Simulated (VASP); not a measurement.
# TaRu (Pm-3m) in VASP: elastic constants with PBEsol

Aim: the elastic constants of TaRu with PBEsol.

Everything below comes from runs of VASP 6.6.1. Logs are shortened: lines on timing, memory, paths and dates and some standing lists are left out, and cuts for length are marked.

### Step 1. The cell of the first run

It takes space group Pm-3m (No. 221, cubic). Conventional cell: a = 3.142 Å, b = 3.142 Å, c = 3.142 Å, α = 90.00°, β = 90.00°, γ = 90.00°. Ta (site symmetry m-3m) has 8 Ru at 2.72 Å and 6 Ta at 3.14 Å within 3.6 Å. Within 3.6 Å of Ru (site symmetry m-3m) lie 8 Ta at 2.72 Å and 6 Ru at 3.14 Å.

### Step 2. Elastic constants, PBEsol

Contents of INCAR:

```
  PREC = Accurate
  ENCUT = 500
  EDIFF = 1E-8
  ISMEAR = -1
  SIGMA = 0.15
  LREAL = False
  LASPH = True
  NELM = 120
  ALGO = Normal
  ISIF = 3
  LWAVE = False
  LCHARG = True
  GGA = PS
  IBRION = 6
  NFREE = 2
  POTIM = 0.015
  NSW = 1
  GGA_COMPAT = False
```

Contents of KPOINTS:

```
regular mesh
0
Gamma
  14 14 14
```

Contents of POSCAR:

```
TaRu
1.0
    3.1420329216      0.0000000000      0.0000000000
    0.0000000000      3.1420329216      0.0000000000
    0.0000000000      0.0000000000      3.1420329216
Ta Ru
1 1
Direct
    0.5000000000      0.5000000000      0.5000000000
    0.0000000000      0.0000000000      0.0000000000
```

Potentials or basis: VASP PAW PBE potentials, release 64 (Ta_pv, Ru_pv).

Started as:

```sh
> cat potpaw_PBE.64/Ta_pv/POTCAR potpaw_PBE.64/Ru_pv/POTCAR > POTCAR
> mpirun -np 1 vasp_std > vasp.out
```

OUTCAR:

```text
PREC = Accurate
   ENCUT = 500
   EDIFF = 1E-8
   ISMEAR = -1
   LREAL = False
   LASPH = True
   NELM = 120
   ISIF = 3
   GGA = PS
   IBRION = 6
   NFREE = 2
   POTIM = 0.015
   NSW = 1

 ion  position               nearest neighbor table
   1  0.500  0.500  0.500-   2 2.72   2 2.72   2 2.72   2 2.72   2 2.72   2 2.72   2 2.72   2 2.72

   2  0.000  0.000  0.000-   1 2.72   1 2.72   1 2.72   1 2.72   1 2.72   1 2.72   1 2.72   1 2.72

  LATTYP: Found a simple cubic cell.
 ALAT       =     3.1420329216

  Lattice vectors:

 A1 = (   3.1420329216,   0.0000000000,   0.0000000000)
 A2 = (   0.0000000000,   3.1420329216,   0.0000000000)
 A3 = (   0.0000000000,   0.0000000000,   3.1420329216)

Analysis of symmetry for initial positions (statically):
=====================================================================
 Subroutine PRICEL returns:
 Original cell was already a primitive cell.

 Routine SETGRP: Setting up the symmetry group for a
 simple cubic supercell.

 Subroutine GETGRP returns: Found 48 space group operations
 (whereof 48 operations were pure point group operations)
 out of a pool of 48 trial point group operations.

The static configuration has the point symmetry O_h .

Analysis of symmetry for dynamics (positions and initial velocities):
=====================================================================
 Subroutine PRICEL returns:
 Original cell was already a primitive cell.

 Routine SETGRP: Setting up the symmetry group for a
 simple cubic supercell.

 Subroutine GETGRP returns: Found 48 space group operations
 (whereof 48 operations were pure point group operations)
 out of a pool of 48 trial point group operations.

The dynamic configuration has the point symmetry O_h .

 Subroutine INISYM returns: Found 48 space group operations
 (whereof 48 operations are pure point group operations),
 and found     1 'primitive' translations

----------------------------------------------------------------------------------------

                                     Primitive cell

  volume of cell :      31.0193

  direct lattice vectors                    reciprocal lattice vectors
     3.142032922  0.000000000  0.000000000     0.318265284  0.000000000  0.000000000
     0.000000000  3.142032922  0.000000000     0.000000000  0.318265284  0.000000000
     0.000000000  0.000000000  3.142032922     0.000000000  0.000000000  0.318265284

  length of vectors
     3.142032922  3.142032922  3.142032922     0.318265284  0.318265284  0.318265284

  position of ions in fractional coordinates (direct lattice)
     0.500000000  0.500000000  0.500000000
     0.000000000  0.000000000  0.000000000

  ion indices of the primitive-cell ions
   primitive index   ion index
                 1           1
                 2           2

----------------------------------------------------------------------------------------

 KPOINTS: regular mesh

Automatic generation of k-mesh.
 Grid dimensions read from file:
 generate k-points for:   14   14   14

 Generating k-lattice:

[... 103 lines left out ...]

 Free energy of the ion-electron system (eV)
  ---------------------------------------------------
  ext. energy  EPLUGINS =         0.00000000
  ---------------------------------------------------
  free energy    TOTEN  =       -23.32861542 eV

  energy without entropy =      -23.14816322  energy(sigma->0) =      -23.23838932

------------------------ aborting loop because EDIFF is reached ----------------------------------------

  FORCE on cell =-STRESS in cart. coord.  units (eV):
  Direction    XX          YY          ZZ          XY          YZ          ZX
  --------------------------------------------------------------------------------------
  -------------------------------------------------------------------------------------
  Total        0.0317491      0.0317491      0.0317491      0.0000000      0.0000000     -0.0000000
  in kB        1.6398692      1.6398692      1.6398692      0.0000000      0.0000000     -0.0000000
  external PRESSURE =       1.6398692 kB  Pullay stress =       0.0000000 kB
[... 89 lines left out ...]
  FREE ENERGIE OF THE ION-ELECTRON SYSTEM (eV)
  ---------------------------------------------------
  free  energy   TOTEN  =       -23.3234249348 eV

  energy  without entropy=      -23.1479436379  energy(sigma->0) =      -23.23568429

[... ionic steps 4 to 14 ...]

--------------------------------------- Ionic step       15  -------------------------------------------

 number of electron      24.9999991 magnetization

------------------------ aborting loop because EDIFF is reached ----------------------------------------
[... 67 lines left out ...]
--------------------------------------- Ionic step       17  -------------------------------------------

 number of electron      24.9999995 magnetization

 Free energy of the ion-electron system (eV)
  ---------------------------------------------------
  ext. energy  EPLUGINS =         0.00000000
  ---------------------------------------------------
  free energy    TOTEN  =       -23.32804171 eV

  energy without entropy =      -23.14763184  energy(sigma->0) =      -23.23783678

 E-fermi :   9.6548     XC(G=0): -13.5045

 val. band max:        9.6449256738   @ k =   0.2857   0.0714   0.4286
 cond. band min:       9.6559966322   @ k =   0.4286   0.0714   0.5000
 fundamental gap:      0.0110709584
 Fermi energy:         9.6547813667

 k-point     1 :       0.0000    0.0000    0.0000
  band No.  band energies     occupation
      1     -33.4954      2.00000
      2     -33.4954      2.00000
      3     -33.4951      2.00000
      4     -25.2099      2.00000
      5     -25.2098      2.00000
      6     -25.2098      2.00000
[... 433 lines left out ...]
      3     -33.4722      2.00000
      4     -25.4891      2.00000
      5     -25.3264      2.00000
      6     -25.2007      2.00000
[... 8 lines left out ...]
     15      11.1908      0.00007
     16      11.2998      0.00003

 [... further k-points ...]

------------------------ aborting loop because EDIFF is reached ----------------------------------------

  FORCE on cell =-STRESS in cart. coord.  units (eV):
  Direction    XX          YY          ZZ          XY          YZ          ZX
  --------------------------------------------------------------------------------------
  -------------------------------------------------------------------------------------
  Total        0.0326732      0.0357309      0.0357309     -0.0000000     -0.0000000      0.0000000
  in kB        1.6876018      1.8455328      1.8455328     -0.0000000     -0.0000000      0.0000000
  external PRESSURE =       1.7928891 kB  Pullay stress =       0.0000000 kB
[... 17 lines left out ...]
  FREE ENERGIE OF THE ION-ELECTRON SYSTEM (eV)
  ---------------------------------------------------
  free  energy   TOTEN  =       -23.3280417132 eV

  energy  without entropy=      -23.1476318428  energy(sigma->0) =      -23.23783678

 INTERNAL STRAIN TENSORS FROM STRAINED CELLS
 ============================================

 INTERNAL STRAIN TENSOR FOR ION    1 for displacements in x,y,z  (eV/Angst):
          X           Y           Z          XY          YZ          ZX
  --------------------------------------------------------------------------------
  x     0.00000     0.00000     0.00000     0.00000     0.00000     0.00000
  y     0.00000     0.00000     0.00000     0.00000     0.00000     0.00000
  z     0.00000     0.00000     0.00000     0.00000     0.00000     0.00000

 INTERNAL STRAIN TENSORS FROM DISPLACED ATOMS
 ============================================

 INTERNAL STRAIN TENSOR FOR ION    1 for displacements in x,y,z  (eV/Angst):
          X           Y           Z          XY          YZ          ZX
  --------------------------------------------------------------------------------
  x     0.00000     0.00000     0.00000     0.00000     0.00000     0.00000
  y     0.00000     0.00000     0.00000     0.00000     0.00000     0.00000
  z     0.00000     0.00000     0.00000     0.00000     0.00000     0.00000

 INTERNAL STRAIN TENSOR FOR ION    2 for displacements in x,y,z  (eV/Angst):
          X           Y           Z          XY          YZ          ZX
  --------------------------------------------------------------------------------
  x     0.00000     0.00000     0.00000     0.00000     0.00000     0.00000
  y     0.00000     0.00000     0.00000     0.00000     0.00000     0.00000
  z     0.00000     0.00000     0.00000     0.00000     0.00000     0.00000

 Eigenvectors and eigenvalues of the dynamical matrix
 ----------------------------------------------------

   1 f  =    4.393926 THz    27.607853 2PiTHz  146.565606 cm-1    18.171811 meV
             X         Y         Z           dx          dy          dz
      1.571016  1.571016  1.571016     0.599067   -0.000000   -0.000000
      0.000000  0.000000  0.000000    -0.800699   -0.000000    0.000000
[... 21 lines left out ...]
   6 f/i=    0.002292 THz     0.014400 2PiTHz    0.076445 cm-1     0.009478 meV
             X         Y         Z           dx          dy          dz
      1.571016  1.571016  1.571016     0.000000    0.000000   -0.800699
      0.000000  0.000000  0.000000     0.000000    0.000000   -0.599067

--------------------------------------------------------------------------------------------------------

 ELASTIC MODULI CONTR FROM IONIC RELAXATION (kBar)
 Direction    XX          YY          ZZ          XY          YZ          ZX
 --------------------------------------------------------------------------------
 XX           0.0000      0.0000      0.0000      0.0000      0.0000      0.0000
 YY           0.0000      0.0000      0.0000      0.0000      0.0000      0.0000
 ZZ           0.0000      0.0000      0.0000      0.0000      0.0000      0.0000
 XY           0.0000      0.0000      0.0000      0.0000      0.0000      0.0000
 YZ           0.0000      0.0000      0.0000      0.0000      0.0000      0.0000
 ZX           0.0000      0.0000      0.0000      0.0000      0.0000      0.0000
 --------------------------------------------------------------------------------

 TOTAL ELASTIC MODULI (kBar)
 Direction    XX          YY          ZZ          XY          YZ          ZX
 --------------------------------------------------------------------------------
 XX        2077.6359   3033.6712   3033.6712      0.0000      0.0000      0.0000
 YY        3033.6712   2077.6359   3033.6712     -0.0000      0.0000     -0.0000
 ZZ        3033.6712   3033.6712   2077.6359      0.0000      0.0000     -0.0000
 XY           0.0000     -0.0000      0.0000    890.6140      0.0000      0.0000
 YZ           0.0000      0.0000      0.0000      0.0000    890.6140      0.0000
 ZX           0.0000     -0.0000     -0.0000      0.0000      0.0000    890.6140
 --------------------------------------------------------------------------------
```

Wall time 43 min (1 thread of Intel Xeon 8259CL, shared host); peak memory 0.74 GiB.

Results:

```
Elastic constants C11, C12, C44 : 208, 303, 89 GPa
Voigt bulk modulus              : 271 GPa
Highest phonon frequency at Γ   : 147 cm⁻¹
```

Phonon frequencies in cm⁻¹ (negative: imaginary):
| q point | frequencies |
| --- | --- |
| (0.000, 0.000, 0.000) | 0 0 0 147 147 147 |

Elastic tensor in Voigt notation (GPa, in the Cartesian axes of the cell as first typed):
```
208 303 303   0   0   0
303 208 303   0   0   0
303 303 208   0   0   0
  0   0   0  89   0   0
  0   0   0   0  89   0
  0   0   0   0   0  89
```

Clamped-ion elastic tensor (GPa):
```
208 303 303   0   0   0
303 208 303   0   0   0
303 303 208   0   0   0
  0   0   0  89   0   0
  0   0   0   0  89   0
  0   0   0   0   0  89
```

Caveat: the elastic tensor has a negative eigenvalue, so either the cell is unstable as it stands or the mesh is too thin; the PAW data sets were made with another functional, which shifts forces and pressure a little; spin-orbit coupling is left out, which moves the levels of the heavy elements.
